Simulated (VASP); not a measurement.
# NbRu (Pm-3m) in VASP: notebook

Runs on NbRu. Level: PBEsol. Tasks: relaxation of volume and atoms at fixed shape, single point.

Everything below comes from runs of VASP 6.6.1. Logs are shortened: lines on timing, memory, paths and dates and some standing lists are left out, and cuts for length are marked.

### Step 1. The cell of the first run

The structure is cubic, space group Pm-3m (No. 221). The conventional cell has a = 3.184 Å, b = 3.184 Å, c = 3.184 Å, α = 90.00°, β = 90.00°, γ = 90.00°. Within 3.6 Å of Nb (site symmetry m-3m) lie 8 Ru at 2.76 Å and 6 Nb at 3.18 Å. Ru (site symmetry m-3m) has 8 Nb at 2.76 Å and 6 Ru at 3.18 Å within 3.6 Å.

### Step 2. Relaxation of volume and atoms at fixed shape, PBEsol

File INCAR:

```
SYSTEM = NbRu
PREC = Accurate
ENCUT = 500
EDIFF = 1E-7
ISMEAR = -1
SIGMA = 0.1
LREAL = .FALSE.
LASPH = .TRUE.
NELM = 120
ALGO = Normal
ISIF = 8
LWAVE = .FALSE.
LCHARG = .FALSE.
GGA = PS
IBRION = 2
NSW = 80
EDIFFG = -0.03
GGA_COMPAT = .FALSE.
NELMIN = 4
```

File KPOINTS:

```
regular mesh
0
G
  7 7 7
  0 0 0
```

File POSCAR:

```
NbRu
1.0
    3.1840000000      0.0000000000      0.0000000000
    0.0000000000      3.1840000000      0.0000000000
    0.0000000000      0.0000000000      3.1840000000
Nb Ru
1 1
Direct
    0.0000000000      0.0000000000      0.0000000000
    0.5000000000      0.5000000000      0.5000000000
```

Potentials or basis: VASP PAW PBE potentials, release 64 (Nb_sv, Ru_pv).

Launch:

```
$ cat potpaw_PBE.64/Nb_sv/POTCAR potpaw_PBE.64/Ru_pv/POTCAR > POTCAR
$ mpirun -np 1 vasp_std > vasp.out
```

OUTCAR:

```text
SYSTEM = NbRu
   PREC = Accurate
   ENCUT = 500
   EDIFF = 1E-7
   ISMEAR = -1
   LREAL = .FALSE.
   LASPH = .TRUE.
   NELM = 120
   ISIF = 8
   GGA = PS
   IBRION = 2
   NSW = 80
   EDIFFG = -0.03
   NELMIN = 4

 ion  position               nearest neighbor table
   1  0.000  0.000  0.000-   2 2.76   2 2.76   2 2.76   2 2.76   2 2.76   2 2.76   2 2.76   2 2.76

   2  0.500  0.500  0.500-   1 2.76   1 2.76   1 2.76   1 2.76   1 2.76   1 2.76   1 2.76   1 2.76

  LATTYP: Found a simple cubic cell.
 ALAT       =     3.1840000000

  Lattice vectors:

 A1 = (   3.1840000000,   0.0000000000,   0.0000000000)
 A2 = (   0.0000000000,   3.1840000000,   0.0000000000)
 A3 = (   0.0000000000,   0.0000000000,   3.1840000000)

Analysis of symmetry for initial positions (statically):
=====================================================================
 Subroutine PRICEL returns:
 Original cell was already a primitive cell.

 Routine SETGRP: Setting up the symmetry group for a
 simple cubic supercell.

 Subroutine GETGRP returns: Found 48 space group operations
 (whereof 48 operations were pure point group operations)
 out of a pool of 48 trial point group operations.

The static configuration has the point symmetry O_h .

Analysis of symmetry for dynamics (positions and initial velocities):
=====================================================================
 Subroutine PRICEL returns:
 Original cell was already a primitive cell.

 Routine SETGRP: Setting up the symmetry group for a
 simple cubic supercell.

 Subroutine GETGRP returns: Found 48 space group operations
 (whereof 48 operations were pure point group operations)
 out of a pool of 48 trial point group operations.

The dynamic configuration has the point symmetry O_h .

 Subroutine INISYM returns: Found 48 space group operations
 (whereof 48 operations are pure point group operations),
 and found     1 'primitive' translations

----------------------------------------------------------------------------------------

                                     Primitive cell

  volume of cell :      32.2789

  direct lattice vectors                    reciprocal lattice vectors
     3.184000000  0.000000000  0.000000000     0.314070352  0.000000000  0.000000000
     0.000000000  3.184000000  0.000000000     0.000000000  0.314070352  0.000000000
     0.000000000  0.000000000  3.184000000     0.000000000  0.000000000  0.314070352

  length of vectors
     3.184000000  3.184000000  3.184000000     0.314070352  0.314070352  0.314070352

  position of ions in fractional coordinates (direct lattice)
     0.000000000  0.000000000  0.000000000
     0.500000000  0.500000000  0.500000000

  ion indices of the primitive-cell ions
   primitive index   ion index
                 1           1
                 2           2

----------------------------------------------------------------------------------------

 KPOINTS: regular mesh

Automatic generation of k-mesh.
 Grid dimensions read from file:
 generate k-points for:    7    7    7

 Generating k-lattice:

  Cartesian coordinates                     Fractional coordinates (reciprocal lattice)
     0.044867193  0.000000000  0.000000000     0.142857143  0.000000000  0.000000000
     0.000000000  0.044867193  0.000000000     0.000000000  0.142857143  0.000000000
     0.000000000  0.000000000  0.044867193     0.000000000  0.000000000  0.142857143

  Length of vectors
     0.044867193  0.044867193  0.044867193

  Shift w.r.t. Gamma in fractional coordinates (k-lattice)
     0.000000000  0.000000000  0.000000000

 Subroutine IBZKPT returns following result:
 ===========================================

 Found     20 irreducible k-points:

 Following reciprocal coordinates:
            Coordinates               Weight
  0.000000  0.000000  0.000000      1.000000
  0.142857  0.000000  0.000000      6.000000
  0.285714  0.000000  0.000000      6.000000
  0.428571  0.000000  0.000000      6.000000
  0.142857  0.142857  0.000000     12.000000
  0.285714  0.142857  0.000000     24.000000
[... 12 lines left out ...]
  0.428571  0.428571  0.285714     24.000000
  0.428571  0.428571  0.428571      8.000000
   k-points           NKPTS =     20   k-points in BZ     NKDIM =     20   number of bands    NBANDS=     17
   number of dos      NEDOS =    301   number of ions     NIONS =      2
   total plane-waves  NPLWV =  13824
   dimension x,y,z NGX =    24 NGY =   24 NGZ =   24
   dimension x,y,z NGXF=    48 NGYF=   48 NGZF=   48
   ions per type =               1   1
   NGX,Y,Z   is equivalent  to a cutoff of  12.53, 12.53, 12.53 a.u.
   NGXF,Y,Z  is equivalent  to a cutoff of  25.06, 25.06, 25.06 a.u.
 SYSTEM =  NbRu
   PREC   = accura    normal or accurate (medium, high low for compatibility)
   ISTART =      0    job   : 0-new  1-cont  2-samecut
   ICHARG =      2    charge: 1-file 2-atom 10-const
   ISPIN  =      1    spin polarized calculation?
   LNONCOLLINEAR =      F non collinear calculations
   LSORBIT =      F    spin-orbit coupling
   LASPH  =      T    aspherical Exc in radial PAW
   ENCUT  =  500.0 eV  36.75 Ry    6.06 a.u.   5.81  5.81  5.81*2*pi/ulx,y,z
   NELM   =    120;   NELMIN=  4; NELMDL= -5     # of ELM steps
   EDIFF  = 0.1E-06   stopping-criterion for ELM
   LREAL  =      F    real-space projection
   EDIFFG = -.3E-01   stopping-criterion for IOM
   NSW    =     80    number of steps for IOM
   IBRION =      2    ionic relax: 0-MD 1-quasi-New 2-CG
   NFREE  =      1    steps in history (QN), initial steepest desc. (CG)
   ISIF   =      8    stress and relaxation
   ISYM   =      2    0-nonsym 1-usesym 2-fastsym
   POTIM  = 0.5000    time-step for ionic-motion
   TEBEG  =    0.0;   TEEND  =   0.0 temperature during run
   PSTRESS=    0.0 pullay stress
   NELECT =      27.0000    total number of electrons
   NUPDOWN=      -1.0000    fix difference up-down
   EMIN   =  10.00;   EMAX   =-10.00  energy-range for DOS
   EFERMI =   0.00;   METHOD = LEGACY
   ISMEAR =    -1;   SIGMA  =   0.10  broadening in eV -4-tet -1-fermi 0-gaus
   EFERMI_NEDOS =   21; number of points for ismear=-14 and -15
   IALGO  =     38    algorithm
   IMIX   =      4    mixing-type and parameters
     AMIX     =   0.40;   BMIX     =  1.00
     AMIX_MAG =   1.60;   BMIX_MAG =  1.00
  volume/ion in A,a.u.               =      16.14       108.91
  Fermi-wavevector in a.u.,A,eV,Ry     =   1.542492  2.914888 32.372107  2.379283
  Thomas-Fermi vector in A             =   2.648289
   LORBIT       =      0    0 simple, 1 ext, 2 COOP (PROOUT), +10 PAW based schemes
   GGA     = PS    functional components
   LHFCALC =     F    Hartree Fock is set to
   AEXX    =    0.0000 exact exchange contribution
   IVDW    =     0    specifies the selected vdW correction
   LEPSILON=     F    determine dielectric tensor
   LRPA    =     F    only Hartree local field effects (RPA)
 conjugate gradient relaxation of ions
 non-spin polarized calculation
  energy-cutoff  :      500.00
  volume of cell :       32.28
 maximum number of plane-waves:       830
 NGX is ok and might be reduce to    24
   NGX = 11   NGY = 11   NGZ = 11

--------------------------------------- Ionic step        1  -------------------------------------------

 number of electron      26.9999997 magnetization

 Free energy of the ion-electron system (eV)
  ---------------------------------------------------
  ext. energy  EPLUGINS =         0.00000000
  ---------------------------------------------------
  free energy    TOTEN  =       -21.45728393 eV

  energy without entropy =      -21.37068029  energy(sigma->0) =      -21.41398211

------------------------ aborting loop because EDIFF is reached ----------------------------------------

  FORCE on cell =-STRESS in cart. coord.  units (eV):
  Direction    XX          YY          ZZ          XY          YZ          ZX
  --------------------------------------------------------------------------------------
  -------------------------------------------------------------------------------------
  Total       -2.0410290     -2.0410290     -2.0410290     -0.0000000      0.0000000      0.0000000
  in kB     -101.3072608   -101.3072608   -101.3072608     -0.0000000      0.0000000      0.0000000
  external PRESSURE =    -101.3072608 kB  Pullay stress =       0.0000000 kB

 VOLUME and BASIS-vectors are now :
 -----------------------------------------------------------------------------
  energy-cutoff  :      500.00
  volume of cell :       32.28
      direct lattice vectors                 reciprocal lattice vectors
     3.184000000  0.000000000  0.000000000     0.314070352  0.000000000  0.000000000
     0.000000000  3.184000000  0.000000000     0.000000000  0.314070352  0.000000000
     0.000000000  0.000000000  3.184000000     0.000000000  0.000000000  0.314070352
[... 73 lines left out ...]
 POSITION                                       TOTAL-FORCE (eV/Angst)
 -----------------------------------------------------------------------------------
      0.00000      0.00000      0.00000         0.000000      0.000000      0.000000
      1.56993      1.56993      1.56993         0.000000      0.000000      0.000000
 -----------------------------------------------------------------------------------
    total drift:                                0.000000      0.000000     -0.000000

  FREE ENERGIE OF THE ION-ELECTRON SYSTEM (eV)
  ---------------------------------------------------
  free  energy   TOTEN  =       -21.5025601865 eV

  energy  without entropy=      -21.4220903620  energy(sigma->0) =      -21.46232527

--------------------------------------- Ionic step        4  -------------------------------------------

 number of electron      26.9999994 magnetization

 Free energy of the ion-electron system (eV)
  ---------------------------------------------------
  ext. energy  EPLUGINS =         0.00000000
  ---------------------------------------------------
  free energy    TOTEN  =       -21.50263681 eV

  energy without entropy =      -21.42238847  energy(sigma->0) =      -21.46251264

 E-fermi :  12.8616     XC(G=0): -13.4782

 val. band max:       12.8511962868   @ k =   0.4286   0.4286   0.4286
 cond. band min:      12.9441346465   @ k =   0.2857   0.1429   0.1429
 fundamental gap:      0.0929383597
 Fermi energy:        12.8616248450

 k-point     1 :       0.0000    0.0000    0.0000
  band No.  band energies     occupation
      1     -42.5508      2.00000
      2     -30.2127      2.00000
      3     -30.2127      2.00000
      4     -30.2127      2.00000
      5     -18.4282      2.00000
      6     -18.4282      2.00000
[... 9 lines left out ...]
     16      16.4967      0.00000
     17      16.4967      0.00000
[... 400 lines left out ...]
 POSITION                                       TOTAL-FORCE (eV/Angst)
 -----------------------------------------------------------------------------------
      0.00000      0.00000      0.00000         0.000000      0.000000      0.000000
      1.56914      1.56914      1.56914         0.000000      0.000000      0.000000
 -----------------------------------------------------------------------------------
    total drift:                                0.000000      0.000000     -0.000000

  FREE ENERGIE OF THE ION-ELECTRON SYSTEM (eV)
  ---------------------------------------------------
  free  energy   TOTEN  =       -21.5026368101 eV

  energy  without entropy=      -21.4223884745  energy(sigma->0) =      -21.46251264

 reached required accuracy - stopping structural energy minimisation
```

Run time: 20 s. Hardware: 1 thread of Intel Xeon 8481C, shared host; peak memory 0.15 GiB.

Results:

```
Free energy                           : -21.5026 eV
Relaxed volume                        : 15.45 Å³/atom
Relaxed cell                          : a = 3.138 Å, b = 3.138 Å, c = 3.138 Å, α = 90.00°, β = 90.00°, γ = 90.00°
Space group after relaxing (to 0.1 Å) : Pm-3m (No. 221)
Energy gained by relaxing             : 22.7 meV/atom
Ionic steps                           : 4
Pressure after relaxing               : -0.1 GPa
Band gap on the k mesh                : zero (an odd number of electrons rules out a gap without spin polarisation)
```

The path:
```tsv
step	energy change (eV)	largest force (eV/Å)	pressure (GPa)	volume (Å³)
1	0.0000	0.0000	-10.13	32.28
2	0.2654	0.0000	34.68	27.74
3	-0.0453	0.0000	-0.45	30.96
4	-0.0454	0.0000	-0.06	30.91
```

Final structure:
```xyz
2
Lattice="3.1383 0.0000 0.0000 0.0000 3.1383 0.0000 0.0000 0.0000 3.1383" Properties=species:S:1:pos:R:3 pbc="T T T"
Nb    0.0000    0.0000    0.0000
Ru    1.5691    1.5691    1.5691
```

Levels at points of the mesh, in eV from the Fermi level:
| k point | band 11 | band 12 | band 13 | band 14 | band 15 | band 16 |
| --- | --- | --- | --- | --- | --- | --- |
| (0.00, 0.00, 0.00) | -2.36 | -2.36 | -2.36 | 0.90 | 0.90 | 3.64 |

Caveat: the PAW data sets were made with another functional, which shifts forces and pressure a little.

### Step 3. Single point, PBEsol

This run uses another cell than the first one, of 15.47 Å³/atom.

File INCAR:

```
ALGO     = Normal         # electronic algorithm
EDIFF    = 1E-6           # SCF threshold, eV
ENCUT    = 500            # plane-wave cutoff, eV
GGA      = PS             # functional
GGA_COMPAT= False        
ISIF     = 2              # what is computed and relaxed
ISMEAR   = -1             # smearing method
LASPH    = True           # aspherical terms in the spheres
LCHARG   = True           # write CHGCAR
LELF     = True           # ELF
LREAL    = False          # projectors in reciprocal space
LVHAR    = True         
LWAVE    = False          # write WAVECAR
NBANDS   = 20             # bands
NELM     = 120            # most SCF steps
PREC     = Accurate       # precision mode
SIGMA    = 0.1            # smearing width, eV
```

File KPOINTS:

```
k-points
0
Gamma
  7 7 7
```

File POSCAR:

```
NbRu
1.0
    3.1391271233      0.0000000000      0.0000000000
    0.0000000000      3.1391271233      0.0000000000
    0.0000000000      0.0000000000      3.1391271233
Nb Ru
1 1
Direct
    0.0000000000      0.0000000000      0.0000000000
    0.5000000000      0.5000000000      0.5000000000
```

Potentials or basis: VASP PAW PBE potentials, release 64 (Nb_sv, Ru_pv).

Launch:

```
$ cat potpaw_PBE.64/Nb_sv/POTCAR potpaw_PBE.64/Ru_pv/POTCAR > POTCAR
$ mpirun -np 1 vasp_std > vasp.out
```

It took 7.6 s on 1 thread of Intel Xeon 8481C, shared host; peak memory 0.14 GiB.

The run converged. Its results:

```
Free energy            : -21.5014 eV
Pressure               : -0.3 GPa
Band gap on the k mesh : zero (an odd number of electrons rules out a gap without spin polarisation)
```

Levels at points of the mesh, in eV from the Fermi level:
```
           k point  band 9  band 10  band 11  band 12  band 13  band 14  band 15  band 16  band 17  band 18
(0.00, 0.00, 0.00)   -5.95    -5.95    -2.35    -2.35    -2.35     0.90     0.90     3.63     3.63     3.63
```

Caveat: the PAW data sets were made with another functional, which shifts forces and pressure a little.

The gap in the log of VASP goes by the Fermi energy; the results here count the filled bands.